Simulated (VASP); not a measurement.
# BaScO2F (P4/mmm) in VASP: a series of runs

BaScO2F is run at these levels: PBEsol; tasks: single point.

Program: VASP 6.6.1. These are calculated values, not measurements. Logs are shortened: lines on timing, memory, paths and dates and some standing lists are left out, and cuts for length are marked.

**1. The cell of the first run**

The structure is tetragonal, space group P4/mmm (No. 123). Conventional cell: a = 4.375 Å, b = 4.375 Å, c = 4.548 Å, α = 90.00°, β = 90.00°, γ = 90.00°. Ba (site symmetry 4/mmm) has 4 F at 3.09 Å and 8 O at 3.16 Å and 8 Sc at 3.84 Å within 4.1 Å. Within 2.9 Å of Sc (site symmetry 4/mmm) lie 4 O at 2.19 Å and 2 F at 2.27 Å. Within 2.9 Å of O (site symmetry mmm) lie 2 Sc at 2.19 Å. Within 3.2 Å of F (site symmetry 4/mmm) lie 2 Sc at 2.27 Å and 4 Ba at 3.09 Å and 8 O at 3.16 Å.

**2. Single point, PBEsol (strain +0.040 along x and y, +0.080 along z)**

File INCAR:

```
SYSTEM = BaScO2F
ALGO     = Normal         ! electronic algorithm
EDIFF    = 1E-7           ! SCF threshold, eV
ENCUT    = 520            ! plane-wave cutoff, eV
GGA      = PS             ! functional
ISIF     = 2              ! what is computed and relaxed
ISMEAR   = 0              ! smearing method
LASPH    = .TRUE.         ! aspherical terms in the spheres
LCHARG   = .TRUE.         ! write CHGCAR
LELF     = .TRUE.         ! ELF
LREAL    = .FALSE.        ! projectors in reciprocal space
LVHAR    = .TRUE.       
LWAVE    = .FALSE.        ! write WAVECAR
NBANDS   = 28             ! bands
NELM     = 80             ! most SCF steps
PREC     = Accurate       ! precision mode
SIGMA    = 0.05           ! smearing width, eV
```

File KPOINTS:

```
k-points
0
G
  6 6 6
  0 0 0
```

File POSCAR:

```
BaScO2F
1.0
    4.3752248800      0.0000000000      0.0000000000
    0.0000000000      4.3752248800      0.0000000000
    0.0000000000      0.0000000000      4.5483260400
Ba Sc O F
1 1 2 1
Direct
    0.5000000000      0.5000000000      0.5000000000
    0.0000000000      0.0000000000      0.0000000000
    0.5000000000      0.0000000000      0.0000000000
    0.0000000000      0.5000000000      0.0000000000
    0.0000000000      0.0000000000      0.5000000000
```

Potentials or basis: VASP PAW PBE potentials, release 64 (Ba_sv, Sc_sv, O, F).

The run is started by

```sh
> cat potpaw_PBE.64/Ba_sv/POTCAR potpaw_PBE.64/Sc_sv/POTCAR potpaw_PBE.64/O/POTCAR potpaw_PBE.64/F/POTCAR > POTCAR
> mpirun -np 1 vasp_std > vasp.out
```

OUTCAR:

```text
SYSTEM = BaScO2F
   EDIFF = 1E-7
   ENCUT = 520
   GGA = PS
   ISIF = 2
   ISMEAR = 0
   LASPH = .TRUE.
   LREAL = .FALSE.
   NELM = 80
   PREC = Accurate

 ion  position               nearest neighbor table
   1  0.500  0.500  0.500-   5 3.09   5 3.09   5 3.09   5 3.09   4 3.16   3 3.16   4 3.16   3 3.16
                             4 3.16   3 3.16   4 3.16   3 3.16   2 3.84   2 3.84   2 3.84   2 3.84
   2  0.000  0.000  0.000-   3 2.19   4 2.19   4 2.19   3 2.19   5 2.27   5 2.27   1 3.84   1 3.84
                             1 3.84   1 3.84   1 3.84   1 3.84   1 3.84   1 3.84
   3  0.500  0.000  0.000-   2 2.19   2 2.19   1 3.16   1 3.16   1 3.16   1 3.16
   4  0.000  0.500  0.000-   2 2.19   2 2.19   1 3.16   1 3.16   1 3.16   1 3.16
   5  0.000  0.000  0.500-   2 2.27   2 2.27   1 3.09   1 3.09   1 3.09   1 3.09

  LATTYP: Found a simple tetragonal cell.
 ALAT       =     4.3752248800
 C/A-ratio  =     1.0395639458

  Lattice vectors:

 A1 = (   4.3752248800,   0.0000000000,   0.0000000000)
 A2 = (   0.0000000000,   4.3752248800,   0.0000000000)
 A3 = (   0.0000000000,   0.0000000000,   4.5483260400)

Analysis of symmetry for initial positions (statically):
=====================================================================
 Subroutine PRICEL returns:
 Original cell was already a primitive cell.

 Routine SETGRP: Setting up the symmetry group for a
 simple tetragonal supercell.

 Subroutine GETGRP returns: Found 16 space group operations
 (whereof 16 operations were pure point group operations)
 out of a pool of 16 trial point group operations.

The static configuration has the point symmetry D_4h.

Analysis of symmetry for dynamics (positions and initial velocities):
=====================================================================
 Subroutine PRICEL returns:
 Original cell was already a primitive cell.

 Routine SETGRP: Setting up the symmetry group for a
 simple tetragonal supercell.

 Subroutine GETGRP returns: Found 16 space group operations
 (whereof 16 operations were pure point group operations)
 out of a pool of 16 trial point group operations.

The dynamic configuration has the point symmetry D_4h.

 Subroutine INISYM returns: Found 16 space group operations
 (whereof 16 operations are pure point group operations),
 and found     1 'primitive' translations

----------------------------------------------------------------------------------------

                                     Primitive cell

  volume of cell :      87.0668
[... 92 lines left out ...]
   LASPH  =      T    aspherical Exc in radial PAW
   ENCUT  =  520.0 eV  38.22 Ry    6.18 a.u.   8.14  8.14  8.46*2*pi/ulx,y,z
   NELM   =     80;   NELMIN=  2; NELMDL= -5     # of ELM steps
   EDIFF  = 0.1E-06   stopping-criterion for ELM
   LREAL  =      F    real-space projection
   EDIFFG = 0.1E-05   stopping-criterion for IOM
   NSW    =      0    number of steps for IOM
   IBRION =     -1    ionic relax: 0-MD 1-quasi-New 2-CG
   NFREE  =      0    steps in history (QN), initial steepest desc. (CG)
   ISIF   =      2    stress and relaxation
   ISYM   =      2    0-nonsym 1-usesym 2-fastsym
   POTIM  = 0.5000    time-step for ionic-motion
   TEBEG  =    0.0;   TEEND  =   0.0 temperature during run
   PSTRESS=    0.0 pullay stress
   NELECT =      40.0000    total number of electrons
   NUPDOWN=      -1.0000    fix difference up-down
   EMIN   =  10.00;   EMAX   =-10.00  energy-range for DOS
   EFERMI =   0.00;   METHOD = LEGACY
   ISMEAR =     0;   SIGMA  =   0.05  broadening in eV -4-tet -1-fermi 0-gaus
   EFERMI_NEDOS =   21; number of points for ismear=-14 and -15
   IALGO  =     38    algorithm
   IMIX   =      4    mixing-type and parameters
     AMIX     =   0.40;   BMIX     =  1.00
     AMIX_MAG =   1.60;   BMIX_MAG =  1.00
  volume/ion in A,a.u.               =      17.41       117.51
  Fermi-wavevector in a.u.,A,eV,Ry     =   1.263215  2.387131 21.710992  1.595713
  Thomas-Fermi vector in A             =   2.396584
   LORBIT       =      0    0 simple, 1 ext, 2 COOP (PROOUT), +10 PAW based schemes
   GGA     = PS    functional components
   LHFCALC =     F    Hartree Fock is set to
   AEXX    =    0.0000 exact exchange contribution
   IVDW    =     0    specifies the selected vdW correction
   LEPSILON=     F    determine dielectric tensor
   LRPA    =     F    only Hartree local field effects (RPA)
 non-spin polarized calculation
 Gauss-broadening in eV      SIGMA  =   0.05
  energy-cutoff  :      520.00
  volume of cell :       87.07
 maximum number of plane-waves:      2384
 NGX is ok and might be reduce to    36
   NGX = 17   NGY = 17   NGZ = 17

 number of electron      39.9999991 magnetization

 Free energy of the ion-electron system (eV)
  ---------------------------------------------------
  ext. energy  EPLUGINS =         0.00000000
  ---------------------------------------------------
  free energy    TOTEN  =       -37.40832353 eV

  energy without entropy =      -37.40832353  energy(sigma->0) =      -37.40832353

 E-fermi :   2.2511     XC(G=0):  -9.8653

 val. band max:        1.9858805360   @ k =   0.5000   0.5000   0.5000
 cond. band min:       4.4403420936   @ k =   0.0000   0.0000   0.0000
 fundamental gap:      2.4544615576
 Fermi energy:         2.2510613815

 k-point     1 :       0.0000    0.0000    0.0000
  band No.  band energies     occupation
      1     -46.6674      2.00000
      2     -25.5861      2.00000
      3     -25.2471      2.00000
      4     -25.2471      2.00000
      5     -24.9502      2.00000
      6     -21.5802      2.00000
[... 733 lines left out ...]
     27       8.1854      0.00000
     28       8.4065      0.00000

 [... further k-points ...]
[... 5 lines left out ...]
  --------------------------------------------------------------------------------------
  -------------------------------------------------------------------------------------
  Total       -8.2219058     -8.2219058     -9.0782347      0.0000000      0.0000000      0.0000000
  in kB     -151.2971438   -151.2971438   -167.0550623      0.0000000      0.0000000      0.0000000
  external PRESSURE =    -156.5497833 kB  Pullay stress =       0.0000000 kB

 VOLUME and BASIS-vectors are now :
 -----------------------------------------------------------------------------
  energy-cutoff  :      520.00
  volume of cell :       87.07
      direct lattice vectors                 reciprocal lattice vectors
     4.375224880  0.000000000  0.000000000     0.228559680  0.000000000  0.000000000
     0.000000000  4.375224880  0.000000000     0.000000000  0.228559680  0.000000000
     0.000000000  0.000000000  4.548326040     0.000000000  0.000000000  0.219861107

 POSITION                                       TOTAL-FORCE (eV/Angst)
 -----------------------------------------------------------------------------------
      2.18761      2.18761      2.27416         0.000000      0.000000      0.000000
      0.00000      0.00000      0.00000         0.000000      0.000000      0.000000
      2.18761      0.00000      0.00000         0.000000      0.000000      0.000000
      0.00000      2.18761      0.00000         0.000000      0.000000      0.000000
      0.00000      0.00000      2.27416         0.000000      0.000000      0.000000
 -----------------------------------------------------------------------------------
    total drift:                                0.000000      0.000000     -0.000000

  FREE ENERGIE OF THE ION-ELECTRON SYSTEM (eV)
  ---------------------------------------------------
  free  energy   TOTEN  =       -37.4083235253 eV

  energy  without entropy=      -37.4083235253  energy(sigma->0) =      -37.40832353
```

OSZICAR:

```text
N       E                     dE             d eps       ncg     rms          rms(c)
DAV:   1     0.467147640215E+03    0.46715E+03   -0.18692E+04  2240   0.141E+03
DAV:   2     0.144842166783E+02   -0.45266E+03   -0.43888E+03  2568   0.426E+02
DAV:   3    -0.421771867976E+02   -0.56661E+02   -0.55270E+02  3248   0.147E+02
DAV:   4    -0.447111083228E+02   -0.25339E+01   -0.25258E+01  3632   0.316E+01
DAV:   5    -0.447591234471E+02   -0.48015E-01   -0.47963E-01  3144   0.340E+00    0.157E+01
DAV:   6    -0.378630232940E+02    0.68961E+01   -0.42061E+01  3744   0.421E+01    0.770E+00
DAV:   7    -0.375503121964E+02    0.31271E+00   -0.33064E+00  3388   0.989E+00    0.383E+00
DAV:   8    -0.374245806163E+02    0.12573E+00   -0.86840E-01  3620   0.851E+00    0.101E+00
DAV:   9    -0.374109133457E+02    0.13667E-01   -0.50661E-02  3392   0.200E+00    0.455E-01
DAV:  10    -0.374083114713E+02    0.26019E-02   -0.27447E-02  3548   0.129E+00    0.143E-01
DAV:  11    -0.374082970271E+02    0.14444E-04   -0.39207E-03  3496   0.371E-01    0.704E-02
DAV:  12    -0.374084201229E+02   -0.12310E-03   -0.18240E-03  3468   0.278E-01    0.690E-02
DAV:  13    -0.374083239330E+02    0.96190E-04   -0.69574E-04  3480   0.162E-01    0.811E-03
DAV:  14    -0.374083245041E+02   -0.57109E-06   -0.34937E-05  3536   0.422E-02    0.719E-03
DAV:  15    -0.374083235558E+02    0.94823E-06   -0.34760E-06  3756   0.135E-02    0.175E-03
DAV:  16    -0.374083235253E+02    0.30558E-07   -0.48133E-07  2900   0.457E-03
   1 F= -.37408324E+02 E0= -.37408324E+02  d E =-.851940E-16
```

stdout:

```text
POSCAR found type information on POSCAR BaScO F
 POSCAR found :  4 types and       5 ions
 scaLAPACK will be used
 -----------------------------------------------------------------------------
|                                                                             |
|                                                                             |
|     You enforced a specific xc type in the INCAR file but a different       |
|     I HOPE YOU KNOW WHAT YOU ARE DOING!                                     |
|                                                                             |
 -----------------------------------------------------------------------------

 LDA part: xc-table for (Slater+PW92), standard interpolation
 POSCAR, INCAR and KPOINTS ok, starting setup
 FFT: planning ... GRIDC
 FFT: planning ... GRID_SOFT
 FFT: planning ... GRID
 WAVECAR not read
 entering main loop
```

Run time: 60 s. Hardware: 1 thread of Intel Xeon Platinum 8488C (Sapphire Rapids), shared host; peak memory 0.27 GiB.

Results:

```
Free energy            : -37.4083 eV
Pressure               : -15.7 GPa
Band gap on the k mesh : 2.45 eV (least direct gap 2.90 eV)
```

Stress tensor (GPa, compression positive):
```
-15.13   0.00   0.00
  0.00 -15.13   0.00
  0.00   0.00 -16.71
```

Levels at points of the mesh, in eV from the valence-band top:
| k point | band 17 | band 18 | band 19 | band 20 | band 21 | band 22 | band 23 | band 24 |
| --- | --- | --- | --- | --- | --- | --- | --- | --- |
| (0.00, 0.00, 0.00) | -1.26 | -1.04 | -0.45 | -0.45 | 2.45 | 2.54 | 2.54 | 2.87 |
| (0.50, 0.00, 0.00) | -1.60 | -1.56 | -1.42 | -1.32 | 2.82 | 3.78 | 3.94 | 3.97 |
| (0.50, 0.50, 0.00) | -2.68 | -2.17 | -2.17 | -0.06 | 3.22 | 3.98 | 3.98 | 4.69 |
| (0.00, 0.00, 0.50) | -2.10 | -1.64 | -0.57 | -0.57 | 3.14 | 3.27 | 3.27 | 4.24 |
| (0.50, 0.00, 0.50) | -1.76 | -1.38 | -1.28 | -1.03 | 3.09 | 4.16 | 4.25 | 4.63 |
| (0.50, 0.50, 0.50) | -2.37 | -1.42 | -1.42 | 0.00 | 3.64 | 4.24 | 4.24 | 4.49 |

Caveat: the cell differs from its parent crystal (strain +0.040 along x and y, +0.080 along z); the cell stands under tension; the PAW data sets were made with another functional, which shifts forces and pressure a little; spin-orbit coupling is left out, which moves the levels of the heavy elements. A k mesh can miss the band edges.

**3. Single point, PBEsol (strain +0.080 along x and y, +0.080 along z)**

File INCAR:

```
PREC = Accurate ; ENCUT = 520
EDIFF = 1E-7 ; ISMEAR = 0
SIGMA = 0.05 ; LREAL = False
LASPH = True ; NELM = 80
ALGO = Normal ; ISIF = 2
LWAVE = False ; LCHARG = True
GGA = PS ; LELF = True
LVHAR = True ; NBANDS = 28
```

File KPOINTS:

```
regular mesh
0
Gamma
  6 6 6
```

POSCAR, as its differences from that of step 2:

```diff
@@ -2,4 +2,4 @@
 1.0
-    4.3752248800      0.0000000000      0.0000000000
-    0.0000000000      4.3752248800      0.0000000000
+    4.5435027600      0.0000000000      0.0000000000
+    0.0000000000      4.5435027600      0.0000000000
     0.0000000000      0.0000000000      4.5483260400
```

Potentials or basis: VASP PAW PBE potentials, release 64 (Ba_sv, Sc_sv, O, F).

The run is started by

```sh
> cat potpaw_PBE.64/Ba_sv/POTCAR potpaw_PBE.64/Sc_sv/POTCAR potpaw_PBE.64/O/POTCAR potpaw_PBE.64/F/POTCAR > POTCAR
> mpirun -np 1 vasp_std > vasp.out
```

OUTCAR:

```text
PREC = Accurate
   ENCUT = 520
   EDIFF = 1E-7
   ISMEAR = 0
   LREAL = False
   LASPH = True
   NELM = 80
   ISIF = 2
   GGA = PS

 ion  position               nearest neighbor table
   1  0.500  0.500  0.500-   5 3.21   5 3.21   5 3.21   5 3.21   4 3.21   3 3.21   4 3.21   3 3.21
                             4 3.21   3 3.21   4 3.21   3 3.21   2 3.94   2 3.94   2 3.94   2 3.94
   2  0.000  0.000  0.000-   3 2.27   4 2.27   4 2.27   3 2.27   5 2.27   5 2.27   1 3.94   1 3.94
                             1 3.94   1 3.94   1 3.94   1 3.94   1 3.94   1 3.94
   3  0.500  0.000  0.000-   2 2.27   2 2.27   1 3.21   1 3.21   1 3.21   1 3.21
   4  0.000  0.500  0.000-   2 2.27   2 2.27   1 3.21   1 3.21   1 3.21   1 3.21
[... 952 lines left out ...]
  Total      -11.3919032    -11.3919032    -10.1807116      0.0000000     -0.0000000      0.0000000
  in kB     -194.3898964   -194.3898964   -173.7222868      0.0000000     -0.0000000      0.0000000
  external PRESSURE =    -187.5006932 kB  Pullay stress =       0.0000000 kB

 VOLUME and BASIS-vectors are now :
 -----------------------------------------------------------------------------
  energy-cutoff  :      520.00
  volume of cell :       93.89
      direct lattice vectors                 reciprocal lattice vectors
     4.543502760  0.000000000  0.000000000     0.220094507  0.000000000  0.000000000
     0.000000000  4.543502760  0.000000000     0.000000000  0.220094507  0.000000000
     0.000000000  0.000000000  4.548326040     0.000000000  0.000000000  0.219861107

 POSITION                                       TOTAL-FORCE (eV/Angst)
 -----------------------------------------------------------------------------------
      2.27175      2.27175      2.27416         0.000000      0.000000      0.000000
      0.00000      0.00000      0.00000         0.000000      0.000000      0.000000
      2.27175      0.00000      0.00000         0.000000      0.000000      0.000000
      0.00000      2.27175      0.00000         0.000000      0.000000      0.000000
      0.00000      0.00000      2.27416         0.000000      0.000000      0.000000
 -----------------------------------------------------------------------------------
    total drift:                                0.000000      0.000000     -0.000000

  FREE ENERGIE OF THE ION-ELECTRON SYSTEM (eV)
  ---------------------------------------------------
  free  energy   TOTEN  =       -36.6693091721 eV

  energy  without entropy=      -36.6693091721  energy(sigma->0) =      -36.66930917
```

OSZICAR:

```text
N       E                     dE             d eps       ncg     rms          rms(c)
DAV:   1     0.461356460821E+03    0.46136E+03   -0.18502E+04  2240   0.139E+03
DAV:   2     0.124549798843E+02   -0.44890E+03   -0.43619E+03  2660   0.416E+02
DAV:   3    -0.418125997889E+02   -0.54268E+02   -0.52898E+02  3352   0.143E+02
DAV:   4    -0.442585955434E+02   -0.24460E+01   -0.24380E+01  3648   0.298E+01
DAV:   5    -0.443044158982E+02   -0.45820E-01   -0.45769E-01  3108   0.310E+00    0.151E+01
DAV:   6    -0.372108811305E+02    0.70935E+01   -0.44244E+01  3792   0.407E+01    0.775E+00
DAV:   7    -0.368268174627E+02    0.38406E+00   -0.40459E+00  3400   0.104E+01    0.352E+00
DAV:   8    -0.366869845895E+02    0.13983E+00   -0.10354E+00  3604   0.855E+00    0.108E+00
DAV:   9    -0.366722243807E+02    0.14760E-01   -0.67137E-02  3436   0.216E+00    0.490E-01
DAV:  10    -0.366697296919E+02    0.24947E-02   -0.35291E-02  3816   0.126E+00    0.200E-01
DAV:  11    -0.366695223566E+02    0.20734E-03   -0.11091E-02  3568   0.586E-01    0.134E-01
DAV:  12    -0.366696190288E+02   -0.96672E-04   -0.69812E-03  3556   0.562E-01    0.117E-01
DAV:  13    -0.366693067353E+02    0.31229E-03   -0.17114E-03  3496   0.288E-01    0.788E-03
DAV:  14    -0.366693089895E+02   -0.22542E-05   -0.30292E-05  2920   0.319E-02    0.361E-03
DAV:  15    -0.366693093838E+02   -0.39424E-06   -0.38076E-06  3808   0.138E-02    0.314E-03
DAV:  16    -0.366693091821E+02    0.20170E-06   -0.73764E-07  3328   0.711E-03    0.698E-04
DAV:  17    -0.366693091721E+02    0.10011E-07   -0.86190E-08  1996   0.202E-03
   1 F= -.36669309E+02 E0= -.36669309E+02  d E =-.129947E-14
```

stdout:

```text
POSCAR found type information on POSCAR BaScO F
 POSCAR found :  4 types and       5 ions
 scaLAPACK will be used
 -----------------------------------------------------------------------------
|                                                                             |
|                                                                             |
|     You enforced a specific xc type in the INCAR file but a different       |
|     I HOPE YOU KNOW WHAT YOU ARE DOING!                                     |
|                                                                             |
 -----------------------------------------------------------------------------

 LDA part: xc-table for (Slater+PW92), standard interpolation
 POSCAR, INCAR and KPOINTS ok, starting setup
 FFT: planning ... GRIDC
 FFT: planning ... GRID_SOFT
 FFT: planning ... GRID
 WAVECAR not read
 entering main loop
```

It took 65 s on 1 thread of Intel Xeon Platinum 8488C (Sapphire Rapids), shared host; peak memory 0.28 GiB.

What came out:

| Quantity | Value |
| --- | --- |
| Free energy | -36.6693 eV |
| Pressure | -18.8 GPa |
| Band gap on the k mesh | 2.39 eV (least direct gap 2.80 eV) |

Stress tensor (GPa, compression positive):
```
-19.44   0.00   0.00
  0.00 -19.44   0.00
  0.00   0.00 -17.37
```

Caveat: the cell differs from its parent crystal (strain +0.080 along x and y, +0.080 along z); the cell stands under tension; the PAW data sets were made with another functional, which shifts forces and pressure a little; spin-orbit coupling is left out, which moves the levels of the heavy elements. A k mesh can miss the band edges.
